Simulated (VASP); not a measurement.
# Ta2O5 (C2) in VASP: notebook

Runs on Ta2O5. Level: r2SCAN. Tasks: single point.

All numbers are computed with VASP 6.6.1; they aren't measurements. Logs are shortened: lines on timing, memory, paths and dates and some standing lists are left out, and cuts for length are marked.

## 1. The cell of the first run

The structure is monoclinic, space group C2 (No. 5). The conventional cell has a = 6.209 Å, b = 5.283 Å, c = 5.874 Å, α = 90.00°, β = 118.57°, γ = 90.00°. Within 2.5 Å of Ta (site symmetry 1) lie 7 O at 1.92 to 2.42 Å. O (site symmetry 1) has 3 Ta at 1.97 to 2.42 Å and 5 O at 2.33 to 2.57 Å within 2.6 Å. Within 2.8 Å of O (site symmetry 1) lie 2 Ta at 1.92 to 2.04 Å and 6 O at 2.44 to 2.77 Å. Within 2.9 Å of O (site symmetry 2) lie 4 Ta at 2.20 to 2.42 Å and 6 O at 2.38 to 2.64 Å.

## 2. Single point, r2SCAN (strain +0.030 along x and y, +0.015 along z)

File POSCAR:

```
Ta2O5
1.0
    3.1044834020     -2.6415892075      0.0081755860
    3.1044834020      2.6415892075      0.0081755860
   -2.8228320341      0.0000000000      5.1510434065
Ta O
2 5
Direct
    0.2283136835      0.1530344410      0.2937755656
    0.8469655590      0.7716863165      0.7062244344
    0.6330858335      0.2167974832      0.6478207565
    0.2364297572      0.1138242488      0.9596519125
    0.2768258988      0.7231741012      0.5000000000
    0.8861757512      0.7635702428      0.0403480875
    0.7832025168      0.3669141665      0.3521792435
```

File INCAR.step1:

```
PREC = Accurate ; ENCUT = 520
ISMEAR = 0 ; SIGMA = 0.05
LREAL = F ; LASPH = T
NELM = 60 ; NBANDS = 35
GGA = PE ; ALGO = Normal
EDIFF = 1E-4 ; LWAVE = T
LCHARG = F
```

File INCAR.step2:

```
PREC = Accurate ; ENCUT = 520
EDIFF = 1E-6 ; ISMEAR = 0
SIGMA = 0.05 ; LREAL = F
LASPH = T ; NELM = 60
ALGO = Normal ; ISIF = 2
LWAVE = F ; LCHARG = F
METAGGA = R2SCAN ; LMIXTAU = T
NBANDS = 35 ; ISTART = 1
```

File KPOINTS:

```
Automatic mesh
0
Gamma
  6 6 6
```

Potentials or basis: VASP PAW PBE potentials, release 64 (Ta_pv, O).

On the command line:

```sh
$ cat potpaw_PBE.64/Ta_pv/POTCAR potpaw_PBE.64/O/POTCAR > POTCAR
$ cp INCAR.step1 INCAR
$ mpirun -np 1 vasp_std > vasp.out
$ cp INCAR.step2 INCAR
$ mpirun -np 1 vasp_std > vasp.out
```

OUTCAR:

```text
PREC = Accurate
   ENCUT = 520
   EDIFF = 1E-6
   ISMEAR = 0
   LREAL = F
   LASPH = T
   NELM = 60
   ISIF = 2
   METAGGA = R2SCAN
   ISTART = 1

 ion  position               nearest neighbor table
   1  0.228  0.153  0.294-   4 1.92   7 1.97   6 2.04   3 2.09   5 2.20   5 2.42   7 2.42   2 3.11
                             2 3.42   2 3.42   2 3.42
   2  0.847  0.772  0.706-   6 1.92   3 1.97   4 2.04   7 2.09   5 2.20   5 2.42   3 2.42   1 3.11
                             1 3.42   1 3.42   1 3.42
   3  0.633  0.217  0.648-   2 1.97   1 2.09   2 2.42
   4  0.236  0.114  0.960-   1 1.92   2 2.04
   5  0.277  0.723  0.500-   2 2.20   1 2.20   2 2.42   1 2.42
   6  0.886  0.764  0.040-   2 1.92   1 2.04
   7  0.783  0.367  0.352-   1 1.97   2 2.09   1 2.42

  LATTYP: Found a base centered monoclinic cell.
 ALAT       =     6.2089883342
 B/A-ratio  =     0.8508919860
 C/A-ratio  =     0.9460170326
 COS(beta)  =    -0.4782684068

  Lattice vectors:

 A1 = (   3.1044834020,  -2.6415892075,   0.0081755860)
 A2 = (   3.1044834020,   2.6415892075,   0.0081755860)
 A3 = (  -2.8228320341,   0.0000000000,   5.1510434065)

Analysis of symmetry for initial positions (statically):
=====================================================================
 Subroutine PRICEL returns:
 Original cell was already a primitive cell.

 Routine SETGRP: Setting up the symmetry group for a
 base centered monoclinic supercell.

 Subroutine GETGRP returns: Found  2 space group operations
 (whereof  2 operations were pure point group operations)
 out of a pool of  4 trial point group operations.

The static configuration has the point symmetry C_2 .

Analysis of symmetry for dynamics (positions and initial velocities):
=====================================================================
 Subroutine PRICEL returns:
 Original cell was already a primitive cell.

 Routine SETGRP: Setting up the symmetry group for a
 base centered monoclinic supercell.

 Subroutine GETGRP returns: Found  2 space group operations
 (whereof  2 operations were pure point group operations)
 out of a pool of  4 trial point group operations.

The dynamic configuration has the point symmetry C_2 .

 Subroutine INISYM returns: Found  2 space group operations
 (whereof  2 operations are pure point group operations),
 and found     1 'primitive' translations

----------------------------------------------------------------------------------------

                                     Primitive cell
[... 100 lines left out ...]
   NELM   =     60;   NELMIN=  2; NELMDL=  0     # of ELM steps
   EDIFF  = 0.1E-05   stopping-criterion for ELM
   LREAL  =      F    real-space projection
   EDIFFG = 0.1E-04   stopping-criterion for IOM
   NSW    =      0    number of steps for IOM
   IBRION =     -1    ionic relax: 0-MD 1-quasi-New 2-CG
   NFREE  =      0    steps in history (QN), initial steepest desc. (CG)
   ISIF   =      2    stress and relaxation
   ISYM   =      2    0-nonsym 1-usesym 2-fastsym
   POTIM  = 0.5000    time-step for ionic-motion
   TEBEG  =    0.0;   TEEND  =   0.0 temperature during run
   PSTRESS=    0.0 pullay stress
   NELECT =      52.0000    total number of electrons
   NUPDOWN=      -1.0000    fix difference up-down
   EMIN   =  10.00;   EMAX   =-10.00  energy-range for DOS
   EFERMI =   0.00;   METHOD = LEGACY
   ISMEAR =     0;   SIGMA  =   0.05  broadening in eV -4-tet -1-fermi 0-gaus
   EFERMI_NEDOS =   21; number of points for ismear=-14 and -15
   IALGO  =     38    algorithm
   IMIX   =      4    mixing-type and parameters
     AMIX     =   0.40;   BMIX     =  1.00
     AMIX_MAG =   1.60;   BMIX_MAG =  1.00
  volume/ion in A,a.u.               =      12.09        81.57
  Fermi-wavevector in a.u.,A,eV,Ry     =   1.391897  2.630305 26.359634  1.937378
  Thomas-Fermi vector in A             =   2.515692
   LORBIT       =      0    0 simple, 1 ext, 2 COOP (PROOUT), +10 PAW based schemes
   METAGGA = R2SCAN    functional components
   LHFCALC =     F    Hartree Fock is set to
   AEXX    =    0.0000 exact exchange contribution
   IVDW    =     0    specifies the selected vdW correction
   LEPSILON=     F    determine dielectric tensor
   LRPA    =     F    only Hartree local field effects (RPA)
 non-spin polarized calculation
 Gauss-broadening in eV      SIGMA  =   0.05
  energy-cutoff  :      520.00
  volume of cell :       84.61
 maximum number of plane-waves:      2296
   NGX = 15   NGY = 15   NGZ = 21

 number of electron      52.0000008 magnetization

 Free energy of the ion-electron system (eV)
  ---------------------------------------------------
  ext. energy  EPLUGINS =         0.00000000
  ---------------------------------------------------
  free energy    TOTEN  =      -145.45510498 eV

  energy without entropy =     -145.45510498  energy(sigma->0) =     -145.45510498

 E-fermi :   2.4365     XC(G=0): -11.6865

 val. band max:        2.1752829137   @ k =   0.0000   0.0000   0.0000
 cond. band min:       4.8879909093   @ k =   0.5000  -0.0000   0.0000
 fundamental gap:      2.7127079956
 Fermi energy:         2.4365278346

 k-point     1 :       0.0000    0.0000    0.0000
  band No.  band energies     occupation
      1     -34.0656      2.00000
      2     -33.9794      2.00000
      3     -33.8687      2.00000
      4     -33.8361      2.00000
      5     -33.7837      2.00000
      6     -33.6218      2.00000
[... 901 lines left out ...]
     34       8.8755      0.00000
     35       9.3129      0.00000

 [... further k-points ...]
[... 5 lines left out ...]
  --------------------------------------------------------------------------------------
  -------------------------------------------------------------------------------------
  Total       -8.0127138     -7.2498581     -8.4762417      0.0000000      0.0000000     -0.9186408
  in kB     -151.7344076   -137.2884331   -160.5120998      0.0000000      0.0000000    -17.3960314
  external PRESSURE =    -149.8449802 kB  Pullay stress =       0.0000000 kB

 VOLUME and BASIS-vectors are now :
 -----------------------------------------------------------------------------
  energy-cutoff  :      520.00
  volume of cell :       84.61
      direct lattice vectors                 reciprocal lattice vectors
     3.104483402 -2.641589208  0.008175586     0.160825293 -0.189279998  0.088134141
     3.104483402  2.641589208  0.008175586     0.160825293  0.189279998  0.088134141
    -2.822832034  0.000000000  5.151043407    -0.000510514  0.000000000  0.193855657

 POSITION                                       TOTAL-FORCE (eV/Angst)
 -----------------------------------------------------------------------------------
      0.35461     -0.19886      1.51637        -0.156141      0.809091     -0.028119
      3.03152     -0.19886      3.65103         0.156141      0.809091      0.028119
      0.80976     -1.09966      3.34390        -0.495615     -0.617999     -0.494176
     -1.62158     -0.32387      4.94607        -1.089073      0.096532      0.385552
      1.69307      1.17907      2.58370        -0.000000     -0.575248     -0.000000
      5.00771     -0.32387      0.22132         1.089073      0.096532     -0.385552
      2.57638     -1.09966      1.82349         0.495615     -0.617999      0.494176
 -----------------------------------------------------------------------------------
    total drift:                               -0.000000      0.000297      0.000000

  FREE ENERGIE OF THE ION-ELECTRON SYSTEM (eV)
  ---------------------------------------------------
  free  energy   TOTEN  =      -145.4551049776 eV

  energy  without entropy=     -145.4551049776  energy(sigma->0) =     -145.45510498
```

Run time: 6.4 min. Hardware: 1 thread of Intel Xeon 6975P-C (Granite Rapids), shared host; peak memory 0.31 GiB.

Results:

* Free energy: -145.4551 eV
* Pressure: -15.0 GPa
* Largest force: 1.159 eV/Å
* Band gap on the k mesh: 2.71 eV (least direct gap 3.10 eV)

Forces in eV/Å, atoms in the order of the input:
```
Ta  -0.156  0.809 -0.028
Ta   0.156  0.809  0.028
O   -0.496 -0.618 -0.494
O   -1.089  0.097  0.386
O    0.000 -0.575  0.000
O    1.089  0.097 -0.386
O    0.496 -0.618  0.494
```

Caveat: the cell differs from its parent crystal (strain +0.030 along x and y, +0.015 along z); the cell stands under tension; the PAW data sets were made with another functional, which shifts forces and pressure a little; spin-orbit coupling is left out, which moves the levels of the heavy elements. A k mesh can miss the band edges.

[end of part 1 of 2]
